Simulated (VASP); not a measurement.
# A slab model of a single sheet of Mg2Al2Se5, part 2 of 3

How does a single sheet of Mg2Al2Se5 behave as a surface?

VASP 6.6.1; LDA; plane waves and PAW (Se, Al, Mg).

So far. Step 2 (Relaxing the slab): The run ended after 15 ionic steps, 0.026 eV below its first step, once the forces on the free atoms met EDIFFG = -0.03.

### Step 3. Vacuum level and density of states

A static run writes the electrostatic potential without exchange and correlation (LVHAR), which is flat in the vacuum and gives the level to count from. The dipole correction cancels the field that unlike faces would set up across the vacuum.

The input, INCAR:

```
SYSTEM = Mg2Al2Se5
PREC = Normal
ENCUT = 300
EDIFF = 1E-06
NELM = 120
ISMEAR = 0
SIGMA = 0.05
LREAL = .FALSE.
ALGO = Fast
GGA = CA
NBANDS = 42
LORBIT = 11
LWAVE = .TRUE.
LCHARG = .TRUE.
IDIPOL = 3
LDIPOL = .TRUE.
DIPOL = 0.5 0.5 0.5
LVHAR = .TRUE.
LVACPOTAV = .TRUE.
LELF = .TRUE.
NEDOS = 1500
```

The input, POSCAR:

```
Mg2Al2Se5
1.0
    3.8872864200      0.0000000000      0.0000000000
   -1.9436432100      3.3664887910      0.0000000000
    0.0000000000      0.0000000000     27.6849024961
Se Al Mg
5 2 2
Direct
    0.3333333330      0.6666666670      0.7255639326
    0.6666666670      0.3333333330      0.6053648442
    0.0000000000      0.0000000000      0.5000000000
    0.3333333330      0.6666666670      0.3946351558
    0.6666666670      0.3333333330      0.2744360674
    0.6666666670      0.3333333330      0.6879119663
    0.3333333330      0.6666666670      0.3120880337
    0.3333333330      0.6666666670      0.5561158290
    0.6666666670      0.3333333330      0.4438841710
```

The input, KPOINTS:

```
Automatic mesh
0
Gamma
9 9 1
0 0 0
```

The input, KPOINTS_OPT:

```
Line mode
14
Line-mode
Reciprocal
  0.00000000   0.00000000   0.00000000 GAMMA
  0.50000000   0.00000000   0.00000000 M

  0.50000000   0.00000000   0.00000000 M
  0.33333333   0.33333333   0.00000000 K

  0.33333333   0.33333333   0.00000000 K
  0.00000000   0.00000000   0.00000000 GAMMA
```

The projector-augmented-wave data sets are Se, Al and Mg (LDA family, release 64).

Started as:

```bash
$ mpirun -np 4 vasp_std
```

Log:

```text
[banner, memory and clock lines left out]
running    4 mpi-ranks, on    1 nodes
 distrk:  each k-point on    4 cores,    1 groups
 distr:  one band on    1 cores,    4 groups

 POSCAR found type information on POSCAR SeAlMg
 POSCAR found :  3 types and       9 ions
 LDA part: xc-table for (Slater(with rela. corr.)+CA(PZ))
 , standard interpolation
|                                                                             |
|           W    W    AA    RRRRR   N    N  II  N    N   GGGG   !!!           |
|           W    W   A  A   R    R  NN   N  II  NN   N  G    G  !!!           |
|           W    W  A    A  R    R  N N  N  II  N N  N  G       !!!           |
|           W WW W  AAAAAA  RRRRR   N  N N  II  N  N N  G  GGG   !            |
|           WW  WW  A    A  R   R   N   NN  II  N   NN  G    G                |
|           W    W  A    A  R    R  N    N  II  N    N   GGGG   !!!           |
|                                                                             |
|     The number of bands has been changed from the values supplied in        |
|     The orbitals not found in the WAVECAR file will be initialized with     |
|     random numbers, which is usually adequate. For correlated               |
|     calculations, however, you should redo the groundstate calculation.     |
|     I found NBANDS = 42. Now, NBANDS = 44.                                  |
|                                                                             |

 POSCAR, INCAR and KPOINTS ok, starting setup
 FFT: planning ... GRIDC
 FFT: planning ... GRID_SOFT
 FFT: planning ... GRID
 WAVECAR not read
 entering main loop
       N       E                     dE             d eps       ncg     rms          rms(c)
DAV:   1     0.158917782878E+03    0.15892E+03   -0.99798E+03  1056   0.452E+02
DAV:   2    -0.230616565313E+02   -0.18198E+03   -0.17167E+03  1432   0.116E+02
DAV:   3    -0.429949329519E+02   -0.19933E+02   -0.19727E+02  1332   0.394E+01
DAV:   4    -0.434893304952E+02   -0.49440E+00   -0.49399E+00  1336   0.718E+00
DAV:   5    -0.434988152906E+02   -0.94848E-02   -0.94837E-02  1380   0.982E-01    0.783E+00
RMM:   6    -0.422438101739E+02    0.12550E+01   -0.11188E+00  1216   0.236E+00    0.484E+00
RMM:   7    -0.420208994902E+02    0.22291E+00   -0.95722E-01  1340   0.223E+00    0.157E+00
RMM:   8    -0.419888590517E+02    0.32040E-01   -0.12532E-01  1265   0.968E-01    0.282E-01
RMM:   9    -0.419861412266E+02    0.27178E-02   -0.68026E-03  1457   0.306E-01    0.154E-01
RMM:  10    -0.419865544687E+02   -0.41324E-03   -0.11198E-03  1456   0.126E-01    0.921E-02
RMM:  11    -0.419868676088E+02   -0.31314E-03   -0.75790E-04  1360   0.846E-02    0.408E-02
RMM:  12    -0.419868249947E+02    0.42614E-04   -0.12351E-04  1417   0.369E-02    0.208E-02
RMM:  13    -0.419869799111E+02   -0.15492E-03   -0.88965E-05  1400   0.255E-02    0.194E-02
RMM:  14    -0.419870434464E+02   -0.63535E-04   -0.13793E-05  1448   0.120E-02    0.946E-03
RMM:  15    -0.419870992211E+02   -0.55775E-04   -0.59929E-06  1375   0.631E-03    0.532E-03
RMM:  16    -0.419871260786E+02   -0.26857E-04   -0.55338E-06  1385   0.509E-03    0.163E-03
RMM:  17    -0.419871348590E+02   -0.87804E-05   -0.74034E-07  1220   0.234E-03    0.834E-04
RMM:  18    -0.419871424356E+02   -0.75766E-05   -0.30020E-07  1193   0.132E-03    0.139E-03
RMM:  19    -0.419871475178E+02   -0.50822E-05   -0.10430E-07  1096   0.838E-04    0.573E-04
RMM:  20    -0.419871498961E+02   -0.23783E-05   -0.25207E-08   969   0.588E-04    0.560E-04
RMM:  21    -0.419871517606E+02   -0.18646E-05   -0.17132E-08   944   0.585E-04    0.355E-04
RMM:  22    -0.419871520007E+02   -0.24002E-06   -0.69490E-09   857   0.538E-04
|                                                                             |
|           W    W    AA    RRRRR   N    N  II  N    N   GGGG   !!!           |
|           W    W   A  A   R    R  NN   N  II  NN   N  G    G  !!!           |
|           W    W  A    A  R    R  N N  N  II  N N  N  G       !!!           |
|           W WW W  AAAAAA  RRRRR   N  N N  II  N  N N  G  GGG   !            |
|           WW  WW  A    A  R   R   N   NN  II  N   NN  G    G                |
|           W    W  A    A  R    R  N    N  II  N    N   GGGG   !!!           |
|                                                                             |
|     Did not find any points to average over, which means that no vacuum     |
|     field-free region was found. Please increase the size of  your cell     |
|     in the dimension of the dipole correction to obtain accurate            |
|     workfunction values.                                                    |
|                                                                             |

   1 F= -.41987152E+02 E0= -.41987152E+02  d E =-.127831E-11
 Start KPOINTS_OPT (optional k-point list driver)
k-point batch [1-12\42]
       N       E                     dE             ncg
DAV:   1    -0.232730631153E+03   -0.42666E+04     1056
DAV:   2    -0.235407205789E+04   -0.21213E+04     1368
DAV:   3    -0.259520258755E+04   -0.24113E+03     1368
DAV:   4    -0.260077411704E+04   -0.55715E+01     1344
DAV:   5    -0.260088477355E+04   -0.11066E+00     1356
DAV:   6    -0.260088834134E+04   -0.35678E-02     1400
DAV:   7    -0.260088848915E+04   -0.14782E-03     1396
DAV:   8    -0.260088849520E+04   -0.60410E-05     1272
DAV:   9    -0.260088849531E+04   -0.11276E-06      892
[...]
k-point batch [37-42\42]
       N       E                     dE             ncg
DAV:   1     0.438115911033E+04   -0.62673E+03      528
DAV:   2     0.328427166473E+04   -0.10969E+04      696
DAV:   3     0.315699367578E+04   -0.12728E+03      656
DAV:   4     0.315416998330E+04   -0.28237E+01      656
DAV:   5     0.315411141744E+04   -0.58566E-01      720
DAV:   6     0.315410950846E+04   -0.19090E-02      712
DAV:   7     0.315410945389E+04   -0.54568E-04      728
DAV:   8     0.315410945093E+04   -0.29668E-05      608
DAV:   9     0.315410945088E+04   -0.44522E-07      440
 writing wavefunctions
```

Run time: 25 s. Hardware: 4 MPI ranks of AMD EPYC 9R45, shared host; peak memory 0.56 GiB; 97 s of CPU time.

From OUTCAR (step 3):

```text
The static configuration has the point symmetry D_3d.

 Found     12 irreducible k-points:

   k-points           NKPTS =     12   k-points in BZ     NKDIM =     12   number of bands    NBANDS=     44

   NELECT =      40.0000    total number of electrons

 dipolmoment           0.000000      0.000000     -0.000000 electrons x Angstroem

 E-fermi :  -0.2008

 k-point     1 :       0.0000    0.0000    0.0000
  band No.  band energies     occupation
    ...
     16      -0.9866      2.00000
     17      -0.6930      2.00000
     18      -0.6930      2.00000
     19      -0.4253      2.00000
     20      -0.4253      2.00000
     21       0.8119      0.00000
     22       0.9960      0.00000
     23       2.8847      0.00000
     24       3.5661      0.00000
     25       3.7478      0.00000
    ...

 k-point     2 :       0.1111    0.0000    0.0000
  band No.  band energies     occupation
    ...
     16      -1.1791      2.00000
     17      -1.0699      2.00000
     18      -0.8936      2.00000
     19      -0.7843      2.00000
     20      -0.4474      2.00000
     21       1.5179      0.00000
     22       1.6376      0.00000
     23       3.3859      0.00000
     24       3.4779      0.00000
     25       3.5319      0.00000
    ...

  Total       -2.3845584     -2.3845584      0.0024702     -0.0000000      0.0000000      0.0000000
  in kB      -10.5451274    -10.5451274      0.0109238     -0.0000000      0.0000000      0.0000000
  external PRESSURE =      -7.0264436 kB  Pullay stress =       0.0000000 kB

 POSITION                                       TOTAL-FORCE (eV/Angst)
 -----------------------------------------------------------------------------------
     -0.00000      2.24433     20.08717        -0.000000      0.000000      0.000908
      1.94364      1.12216     16.75947        -0.000000     -0.000000      0.001724
      0.00000      0.00000     13.84245        -0.000000      0.000000      0.000000
     -0.00000      2.24433     10.92544        -0.000000      0.000000     -0.001724
      1.94364      1.12216      7.59774         0.000000     -0.000000     -0.000908
      1.94364      1.12216     19.04478        -0.000000     -0.000000      0.001628
     -0.00000      2.24433      8.64013         0.000000      0.000000     -0.001628
     -0.00000      2.24433     15.39601        -0.000000     -0.000000     -0.000395
      1.94364      1.12216     12.28889         0.000000      0.000000      0.000395
 -----------------------------------------------------------------------------------
    total drift:                                0.000000      0.000000     -0.000000

  FREE ENERGIE OF THE ION-ELECTRON SYSTEM (eV)
  ---------------------------------------------------
  free  energy   TOTEN  =       -41.9871520007 eV

  energy  without entropy=      -41.9871520007  energy(sigma->0) =      -41.98715200

 vacuum level on the upper side and lower side of the slab         4.786         4.786

[... 7 parts as in an earlier step ...]

[... 6 further parts left out ...]
```

This step gave:

| Property | Result |
| --- | --- |
| electronic cycles | 22 |
| Fermi energy | -0.2008 eV |
| least gap on mesh and path | 1.237 eV |
| least direct gap on mesh and path | 1.237 eV |
| vacuum levels | 4.786, 4.786 eV |
| ionisation potentials of the upper and lower face | 5.211, 5.211 eV |
| electron affinities of the upper and lower face | 3.974, 3.974 eV |

Electronic bands along the path, in eV, zero at the valence-band top; v1 is the highest filled band, c1 the lowest empty one:

```
          point     v4     v3     v2     v1    c1    c2    c3    c4
              Γ  -0.27  -0.27   0.00   0.00  1.24  1.42  3.31  3.99
0.54 of the way  -1.28  -0.91  -0.70  -0.22  2.14  2.24  3.52  3.79
              M  -1.67  -1.01  -0.98  -0.46  1.61  1.70  2.33  3.03
0.54 of the way  -2.13  -1.75  -1.19  -0.78  2.67  3.10  3.12  3.29
              K  -2.46  -1.73  -1.73  -0.82  3.20  3.39  3.39  3.52
0.54 of the way  -1.34  -0.86  -0.78  -0.50  3.19  3.29  3.48  3.55
              Γ  -0.27  -0.27   0.00   0.00  1.24  1.42  3.31  3.99
```

Of the projections kept (Se, Al, Mg), the largest for each band there; the rest of the weight can lie on other orbitals:

```
point       v4       v3       v2       v1       c1       c2       c3       c4
    Γ  Se 0.96  Se 0.96  Se 0.96  Se 0.96  Se 0.56  Se 0.57  Se 0.59  Se 0.70
    M  Se 0.93  Se 0.95  Se 0.95  Se 0.97  Se 0.49  Se 0.50  Se 0.46  Se 0.63
    K  Se 0.86  Se 0.92  Se 0.92  Se 0.97  Se 0.66  Se 0.53  Se 0.53  Se 0.74
    Γ  Se 0.96  Se 0.96  Se 0.96  Se 0.96  Se 0.56  Se 0.57  Se 0.59  Se 0.70
```

The density of states has structure finer than the step of the table below, so its rows give means over 1 eV, whole bins alone (the curve runs from -12.0 to 9.15 eV). Peaks (eV: height): total -3.3: 12.5, 5.0: 13.7, 7.8: 15.1, 8.3: 11.8; Se s -11.5: 6.42; Se p -3.3: 4.84, -2.5: 4.77, -1.4: 4.55, -0.8: 5.72; Se d 5.0: 0.847, 7.9: 1.10, 8.3: 1.07, 8.9: 0.792; Al s -6.3: 0.757, -6.1: 1.44, -5.4: 0.640, 3.6: 0.686.

Means over bins of 0.071 eV. Density of states against energy, zero at the valence-band top; means over each step; 7 of 8 lines; values in states/eV/cell:

```
energy (eV)   total     Se s     Se p     Se d     Al s     Al p     Mg s
        -11   0.215    0.155   2.7e-4   3.1e-5   3.5e-4   2.1e-4   2.8e-4
        -10       0        0        0        0        0        0        0
         -9       0        0        0        0        0        0        0
         -8       0        0        0        0        0        0        0
         -7  3.3e-4        0   8.7e-5        0   5.0e-5   4.1e-6   4.5e-7
         -6    2.74   0.0754    0.721   0.0149    0.428   0.0282  0.00616
         -5    1.65   0.0795    0.462  0.00534    0.161   0.0215   0.0342
         -4    5.72   0.0686     2.02   0.0152   0.0406    0.202    0.120
         -3    6.63   0.0927     2.70   0.0246   0.0410    0.240   0.0741
         -2    6.06   0.0419     2.76   0.0179   0.0116    0.116   0.0371
         -1    5.93   0.0282     2.96   0.0155   0.0155   0.0344   0.0134
          0    1.30  0.00269    0.720  0.00158   6.8e-4  0.00490   7.5e-4
          1  0.0482  0.00804  0.00365   7.8e-4  0.00724  0.00206   2.1e-4
          2    2.11    0.114    0.185   0.0957    0.173    0.124   0.0348
          3    3.87    0.134    0.533    0.184    0.331    0.129   0.0931
          4    4.68    0.163    0.594    0.245    0.178    0.280    0.194
          5    6.99    0.157    0.479    0.457   0.0309    0.459    0.169
          6    7.27    0.109    0.607    0.509   0.0334    0.368    0.129
          7    7.62    0.109    0.673    0.520   0.0383    0.167   0.0699
          8    8.43   0.0818    0.682    0.684   0.0308    0.179   0.0611
```

The planar average of the electrostatic potential oscillates, so the rows of the table below give means over windows of 3 Å about each position, cut where the curve ends. Its maxima inside the range that stand out by 2 % of the span (Å: eV): 9.9: 2.64, 12.9: -1.18, 14.8: -1.18, 17.8: 2.64. Its minima: 8.2: -10.2, 11.1: -6.22, 13.8: -6.45, 16.6: -6.22, 19.5: -10.2.

Zero at the Fermi level. Table of planar average of the electrostatic potential by height; means over each step:

height (Å), planar average of the electrostatic potential (eV) and a bar from the least value:
```
     1.50        5.0 ##############################
     4.50        4.9 ##############################
     7.50       -4.7 ###
    10.50       -2.3 ##########
    13.50       -3.4 #######
    16.50       -2.7 #########
    19.50       -5.8 
    22.50        4.7 #############################
    25.50        5.0 ##############################
```

Density of states in the PAW spheres, an atom over height of the layer and energy from the Fermi level.

Ten even steps from '0' (0.00 states/eV) to '9' (1.16 states/eV), each cell a mean:
```
000000000
000000000
002020200
007080700
006090600
105060501
305050503
604040406
714050417
601010106
714020417
514020415
314040413
101020101
000000000
111000111
110000011
430000034
100000001
000000000
000000000
000000000
```
Columns: height of the layer (Å) from 7.6 to 20.1 (not evenly spaced); rows upwards: energy from the Fermi level (eV) from -7.9 to 0.5.

ELF in the ca plane at fractional y = 0.333, with atoms of Se and Al and Mg within 0.2 Å of it. It is the smooth field of the valence electrons, not physical close to the nuclei.

Values, 6 rows by 16 columns, each cell a mean:
```
0.00 0.00 0.00 0.00 0.02 0.33 0.72 0.83 0.77 0.21 0.27 0.47 0.17 0.42 0.31 0.29
0.00 0.00 0.00 0.00 0.02 0.44 0.88 0.73 0.74 0.24 0.06 0.11 0.02 0.12 0.07 0.35
0.00 0.00 0.00 0.00 0.01 0.37 0.85 0.79 0.77 0.23 0.11 0.22 0.05 0.18 0.10 0.33
0.00 0.00 0.00 0.00 0.01 0.23 0.54 0.74 0.71 0.23 0.43 0.61 0.23 0.54 0.49 0.26
0.00 0.00 0.00 0.00 0.00 0.08 0.07 0.24 0.36 0.31 0.66 0.73 0.24 0.68 0.77 0.30
0.00 0.00 0.00 0.00 0.00 0.04 0.18 0.41 0.49 0.28 0.62 0.72 0.25 0.65 0.71 0.28
```
Columns run along c (16.0 Å, from fractional 0.00 to 0.58 of the cell), rows up along a (3.9 Å). Atoms in or near the plane, at fractional coordinates: Se at (0.27, 0.67), Mg at (0.44, 0.67).

Valence density in the ca plane at fractional y = 0.333, with atoms of Se and Al and Mg within 0.2 Å of it. It is the smooth field of the valence electrons, not physical close to the nuclei.

Ten even steps from '0' (-0.22 e/Å³) to '9' (0.87 e/Å³), each cell a mean:
```
22333322233333223566543333443322222222222222
22222222222222234799975433333222222222222222
22222222222222235961797532233222222222222222
22222222222222235950697532233222222222222222
22222222222222234899975433333222222222222222
22333322233332223577643333443322222222222222
23344332334443323344332223444332222222222222
33454332344554322222222223444432222222222222
33454332345554322222222223444432222222222222
23444332334443323333322223444332222222222222
```
Columns run along c (16.0 Å, from fractional 0.36 to 0.94 of the cell), rows up along a (3.9 Å). Atoms in or near the plane, at fractional coordinates: Se at (0.61, 0.67), Al at (0.69, 0.67), Mg at (0.44, 0.67).

Electrostatic potential energy in the ca plane at fractional y = 0.333, with atoms of Se and Al and Mg within 0.2 Å of it. With pseudopotentials it is smooth inside the atoms' cores, unlike the true potential.

Ten even steps from '0' (-32 eV) to '9' (5 eV), each cell a mean:
```
99999999999999999998667889999998877789999998
99999999999999999984001689999998643578999998
99999999999999999960000289999997421358999998
99999999999999999960000289999987411258999998
99999999999999999983000589999998533478999998
99999999999999999997546889999998876789999998
99999999999999999999888888999988888899899888
99999999999999999999988778899888999998888888
99999999999999999999988778899888999998888888
99999999999999999999888888999988999998888888
```
Columns run along c (16.0 Å, from fractional 0.00 to 0.58 of the cell; values clipped at the 3rd and 97th percentile), rows up along a (3.9 Å). Atoms in or near the plane, at fractional coordinates: Se at (0.27, 0.67), Mg at (0.44, 0.67).

The density of states holds every band computed, so its fall toward the upper end of the range is no gap.

The map of layer states is cut here 0.5 eV above the Fermi level, so it leaves out the states above that.

The vacuum level lies 5.21 eV above the highest filled level at the upper face; both faces agree, as the slab has next to no dipole.

The program found no field-free point at its default tolerance, but its printed level agrees with the flat part of the planar average.

(Part 2 of 3 ends here.)

[Lines on the potential files, build, host, timing and source positions are cut from VASP's logs without a mark.]

[Logs are printed without paths, hosts, clocks, repeated set-up lines and the standing remarks that a program may print on its own settings, such as how far it seeks lower states.]

[Hosts, paths, dates, database ids (printed as entryN), source tags and the programs' standing remarks are cut or masked in the printed files.]

[In band tables of VASP the shares of atoms and orbitals are scaled to a sum of 1 inside the atoms' spheres.]

[Runs that stopped without an error message from VASP are left out.]
